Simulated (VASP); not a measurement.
# In2Bi (P1) in VASP: notebook, part 2 of 2

VASP 6.6.1. The steps go on from the part before.

## 4. Single point, PBEsol

INCAR reads:

```
  PREC = Accurate
  ENCUT = 520
  EDIFF = 1E-6
  ISMEAR = 1
  SIGMA = 0.05
  LREAL = False
  LASPH = True
  NELM = 80
  ALGO = Normal
  ISIF = 2
  LWAVE = False
  LCHARG = False
  GGA = PS
  NBANDS = 28
```

KPOINTS reads:

```
regular mesh
0
Gamma
  4 4 6
```

POSCAR reads:

```
In2Bi
1.0
    5.4821700000      0.0000000000      0.0000000000
   -2.7410800000      4.7477000000      0.0000000000
    0.0000000000      0.0000000000      3.3539200000
In Bi
2 1
Direct
    0.0012900000      0.0043900000      0.5025000000
    0.3437200000      0.6705100000      0.0027100000
    0.6645000000      0.3391300000      0.5016668285
```

Potentials or basis: VASP PAW PBE potentials, release 64 (In_d, Bi_d).

Run with:

```bash
$ cat potpaw_PBE.64/In_d/POTCAR potpaw_PBE.64/Bi_d/POTCAR > POTCAR
$ mpirun -np 1 vasp_std > vasp.out
```

OUTCAR:

```text
PREC = Accurate
   ENCUT = 520
   EDIFF = 1E-6
   ISMEAR = 1
   LREAL = False
   LASPH = True
   NELM = 80
   ISIF = 2
   GGA = PS

 ion  position               nearest neighbor table
   1  0.001  0.004  0.502-   3 3.15   3 3.16   3 3.19   2 3.54   2 3.54   2 3.58   2 3.58   2 3.62
                             2 3.62
   2  0.344  0.671  0.003-   3 3.52   3 3.52   1 3.54   1 3.54   1 3.58   1 3.58   3 3.59   3 3.59
                             1 3.62   1 3.62   3 3.63   3 3.64
   3  0.664  0.339  0.502-   1 3.15   1 3.16   1 3.19   2 3.52   2 3.52   2 3.59   2 3.59   2 3.63
                             2 3.64

  LATTYP: Found a hexagonal cell.
 ALAT       =     5.4821700000
 C/A-ratio  =     0.6117869384

  Lattice vectors:

 A1 = (   5.4821700000,   0.0000000000,   0.0000000000)
 A2 = (  -2.7410800000,   4.7477000000,   0.0000000000)
 A3 = (   0.0000000000,   0.0000000000,   3.3539200000)

Analysis of symmetry for initial positions (statically):
=====================================================================
 Subroutine PRICEL returns:
 Original cell was already a primitive cell.

 Routine SETGRP: Setting up the symmetry group for a
 hexagonal supercell.

 Subroutine GETGRP returns: Found  1 space group operations
 (whereof  1 operations were pure point group operations)
 out of a pool of 24 trial point group operations.

The static configuration has the point symmetry C_1 .

Analysis of symmetry for dynamics (positions and initial velocities):
=====================================================================
 Subroutine PRICEL returns:
 Original cell was already a primitive cell.

 Routine SETGRP: Setting up the symmetry group for a
 hexagonal supercell.

 Subroutine GETGRP returns: Found  1 space group operations
 (whereof  1 operations were pure point group operations)
 out of a pool of 24 trial point group operations.
[... 119 lines left out ...]
   EFERMI_NEDOS =   21; number of points for ismear=-14 and -15
   IALGO  =     38    algorithm
   IMIX   =      4    mixing-type and parameters
     AMIX     =   0.40;   BMIX     =  1.00
     AMIX_MAG =   1.60;   BMIX_MAG =  1.00
  volume/ion in A,a.u.               =      29.10       196.36
  Fermi-wavevector in a.u.,A,eV,Ry     =   1.272545  2.404762 22.032892  1.619372
  Thomas-Fermi vector in A             =   2.405418
   LORBIT       =      0    0 simple, 1 ext, 2 COOP (PROOUT), +10 PAW based schemes
   GGA     = PS    functional components
   LHFCALC =     F    Hartree Fock is set to
   AEXX    =    0.0000 exact exchange contribution
   IVDW    =     0    specifies the selected vdW correction
   LEPSILON=     F    determine dielectric tensor
   LRPA    =     F    only Hartree local field effects (RPA)
 non-spin polarized calculation
 Methfessel and Paxton  Order N= 1 SIGMA  =   0.05
  energy-cutoff  :      520.00
  volume of cell :       87.29
 maximum number of plane-waves:      2376
 NGX is ok and might be reduce to    42
   NGX = 21   NGY = 21   NGZ = 13

 number of electron      40.9999999 magnetization

 Free energy of the ion-electron system (eV)
  ---------------------------------------------------
  ext. energy  EPLUGINS =         0.00000000
  ---------------------------------------------------
  free energy    TOTEN  =       -10.23068908 eV

  energy without entropy =      -10.22906567  energy(sigma->0) =      -10.23014794

 E-fermi :   7.1442     XC(G=0): -10.1807

 val. band max:        7.1364295430   @ k =  -0.2500  -0.2500   0.3333
 cond. band min:       7.1457590044   @ k =   0.5000  -0.2500   0.3333
 fundamental gap:      0.0093294614
 Fermi energy:         7.1441751028

 k-point     1 :       0.0000    0.0000    0.0000
  band No.  band energies     occupation
      1     -15.9593      2.00000
      2     -15.7853      2.00000
      3     -15.7821      2.00000
      4     -15.7759      2.00000
      5     -15.7758      2.00000
      6      -7.5487      2.00000
[... 733 lines left out ...]
     27      13.5438      0.00000
     28      15.9660      0.00000

 [... further k-points ...]

------------------------ aborting loop because EDIFF is reached ----------------------------------------

  FORCE on cell =-STRESS in cart. coord.  units (eV):
  Direction    XX          YY          ZZ          XY          YZ          ZX
  --------------------------------------------------------------------------------------
  -------------------------------------------------------------------------------------
  Total        0.1843212      0.1666504     -2.5959837     -0.1094784     -0.0005504      0.0042281
  in kB        3.3829650      3.0586407    -47.6457403     -2.0093266     -0.0101022      0.0776009
  external PRESSURE =     -13.7347115 kB  Pullay stress =       0.0000000 kB

 VOLUME and BASIS-vectors are now :
 -----------------------------------------------------------------------------
  energy-cutoff  :      520.00
  volume of cell :       87.29
      direct lattice vectors                 reciprocal lattice vectors
     5.482170000  0.000000000  0.000000000     0.182409520  0.105313960  0.000000000
    -2.741080000  4.747700000  0.000000000     0.000000000  0.210628304  0.000000000
     0.000000000  0.000000000  3.353920000     0.000000000  0.000000000  0.298158573

 POSITION                                       TOTAL-FORCE (eV/Angst)
 -----------------------------------------------------------------------------------
     -0.00496      0.02084      1.68534        -0.018232      0.016512      0.001633
      0.04641      3.18338      0.00909        -0.102381      0.013331      0.000135
      2.71332      1.61009      1.68255         0.120613     -0.029844     -0.001768
 -----------------------------------------------------------------------------------
    total drift:                                0.000172      0.000055      0.000153

  FREE ENERGIE OF THE ION-ELECTRON SYSTEM (eV)
  ---------------------------------------------------
  free  energy   TOTEN  =       -10.2306890771 eV

  energy  without entropy=      -10.2290656665  energy(sigma->0) =      -10.23014794
```

OSZICAR:

```text
N       E                     dE             d eps       ncg     rms          rms(c)
DAV:   1     0.402229236340E+03    0.40223E+03   -0.20494E+04  2920   0.192E+03
DAV:   2     0.294108538056E+02   -0.37282E+03   -0.36652E+03  2920   0.465E+02
DAV:   3    -0.872644064104E+01   -0.38137E+02   -0.37779E+02  3456   0.171E+02
DAV:   4    -0.102335819769E+02   -0.15071E+01   -0.15053E+01  3432   0.367E+01
DAV:   5    -0.103099042378E+02   -0.76322E-01   -0.76317E-01  4572   0.715E+00    0.283E+00
DAV:   6    -0.102452556805E+02    0.64649E-01   -0.12697E-01  3752   0.469E+00    0.130E+00
DAV:   7    -0.102314061654E+02    0.13850E-01   -0.46557E-02  3940   0.233E+00    0.337E-01
DAV:   8    -0.102306765010E+02    0.72966E-03   -0.46552E-03  3192   0.726E-01    0.520E-02
DAV:   9    -0.102306910806E+02   -0.14580E-04   -0.30986E-04  4524   0.138E-01    0.379E-02
DAV:  10    -0.102306895854E+02    0.14952E-05   -0.19010E-05  4008   0.449E-02    0.221E-02
DAV:  11    -0.102306890771E+02    0.50830E-06   -0.49649E-06  3220   0.207E-02
   1 F= -.10230689E+02 E0= -.10230148E+02  d E =-.162341E-02
```

stdout:

```text
POSCAR found type information on POSCAR InBi
 POSCAR found :  2 types and       3 ions
 scaLAPACK will be used
 -----------------------------------------------------------------------------
|                                                                             |
|                                                                             |
|     You enforced a specific xc type in the INCAR file but a different       |
|     I HOPE YOU KNOW WHAT YOU ARE DOING!                                     |
|                                                                             |
 -----------------------------------------------------------------------------

 LDA part: xc-table for (Slater+PW92), standard interpolation
 POSCAR, INCAR and KPOINTS ok, starting setup
 FFT: planning ... GRIDC
 FFT: planning ... GRID_SOFT
 FFT: planning ... GRID
 WAVECAR not read
 entering main loop
```

It took 1.7 min on 1 thread of Oxide Virtual Turin-like, shared host; peak memory 0.25 GiB.

Results:

```
Free energy   : -10.2307 eV
Pressure      : -1.4 GPa
Largest force : 0.124 eV/Å
```

Forces on the atoms (eV/Å):
```
In  -0.018  0.017  0.002
In  -0.102  0.013  0.000
Bi   0.121 -0.030 -0.002
```

Stress tensor (GPa, compression positive):
```
 0.34 -0.20  0.01
-0.20  0.31  0.00
 0.01  0.00 -4.76
```

Caveat: the PAW data sets were made with another functional, which shifts forces and pressure a little; spin-orbit coupling is left out, which moves the levels of the heavy elements.

## 5. Single point, PBEsol

This run uses another cell than the first one, of 29.24 Å³/atom, 1.005 times its volume.

INCAR reads:

```
SYSTEM = In2Bi
PREC = Accurate
ENCUT = 520
EDIFF = 1E-6
ISMEAR = 1
SIGMA = 0.05
LREAL = .FALSE.
LASPH = .TRUE.
NELM = 80
ALGO = Normal
ISIF = 2
LWAVE = .FALSE.
LCHARG = .FALSE.
GGA = PS
NBANDS = 28
```

KPOINTS reads:

```
regular mesh
0
G
  4 4 6
  0 0 0
```

POSCAR reads:

```
In2Bi
1.0
    5.4912917639      0.0000000000      0.0000000000
   -2.7456408736      4.7555996818      0.0000000000
    0.0000000000      0.0000000000      3.3595005760
In Bi
2 1
Direct
    0.0012900000      0.0043900000      0.5025000000
    0.3437200000      0.6705100000      0.0027100000
    0.6645000000      0.3391300000      0.5076300000
```

Run with:

```bash
$ cat potpaw_PBE.64/In_d/POTCAR potpaw_PBE.64/Bi_d/POTCAR > POTCAR
$ mpirun -np 1 vasp_std > vasp.out
```

It took 2.1 min on 1 thread of Oxide Virtual Turin-like, shared host; peak memory 0.24 GiB.

Results (log left out):

| Quantity | Value |
| --- | --- |
| Free energy | -10.2270 eV |
| Pressure | -1.5 GPa |
| Largest force | 0.122 eV/Å |

Forces on the atoms (eV/Å):
```
In  -0.018  0.016 -0.008
In  -0.100  0.013 -0.002
Bi   0.118 -0.029  0.010
```

Stress tensor (GPa, compression positive):
```
 0.14 -0.21 -0.04
-0.21  0.11  0.01
-0.04  0.01 -4.89
```

Levels at points of the mesh, in eV from the Fermi level:
```tsv
k point	band 17	band 18	band 19	band 20	band 21	band 22	band 23	band 24
(0.00, 0.00, 0.00)	-6.17	-3.14	-2.76	-2.68	-1.22	-1.10	2.69	6.67
(0.50, 0.00, 0.00)	-7.56	-5.26	-4.04	1.15	1.87	3.05	3.50	3.83
(0.00, 0.50, 0.00)	-7.61	-5.20	-4.03	1.15	1.85	2.98	3.51	3.88
(0.50, 0.50, 0.00)	-7.66	-5.12	-4.03	1.14	1.82	2.90	3.53	3.96
(0.00, 0.00, 0.50)	-5.67	-2.95	-1.14	-0.89	-0.85	0.55	0.88	1.92
(0.50, 0.00, 0.50)	-4.63	-4.41	-3.40	-1.65	-1.51	-0.93	1.25	3.41
(0.00, 0.50, 0.50)	-4.65	-4.36	-3.50	-1.67	-1.45	-0.88	1.27	3.41
(0.50, 0.50, 0.50)	-4.66	-4.28	-3.64	-1.60	-1.50	-0.80	1.28	3.42
```

Caveat: the PAW data sets were made with another functional, which shifts forces and pressure a little; spin-orbit coupling is left out, which moves the levels of the heavy elements.
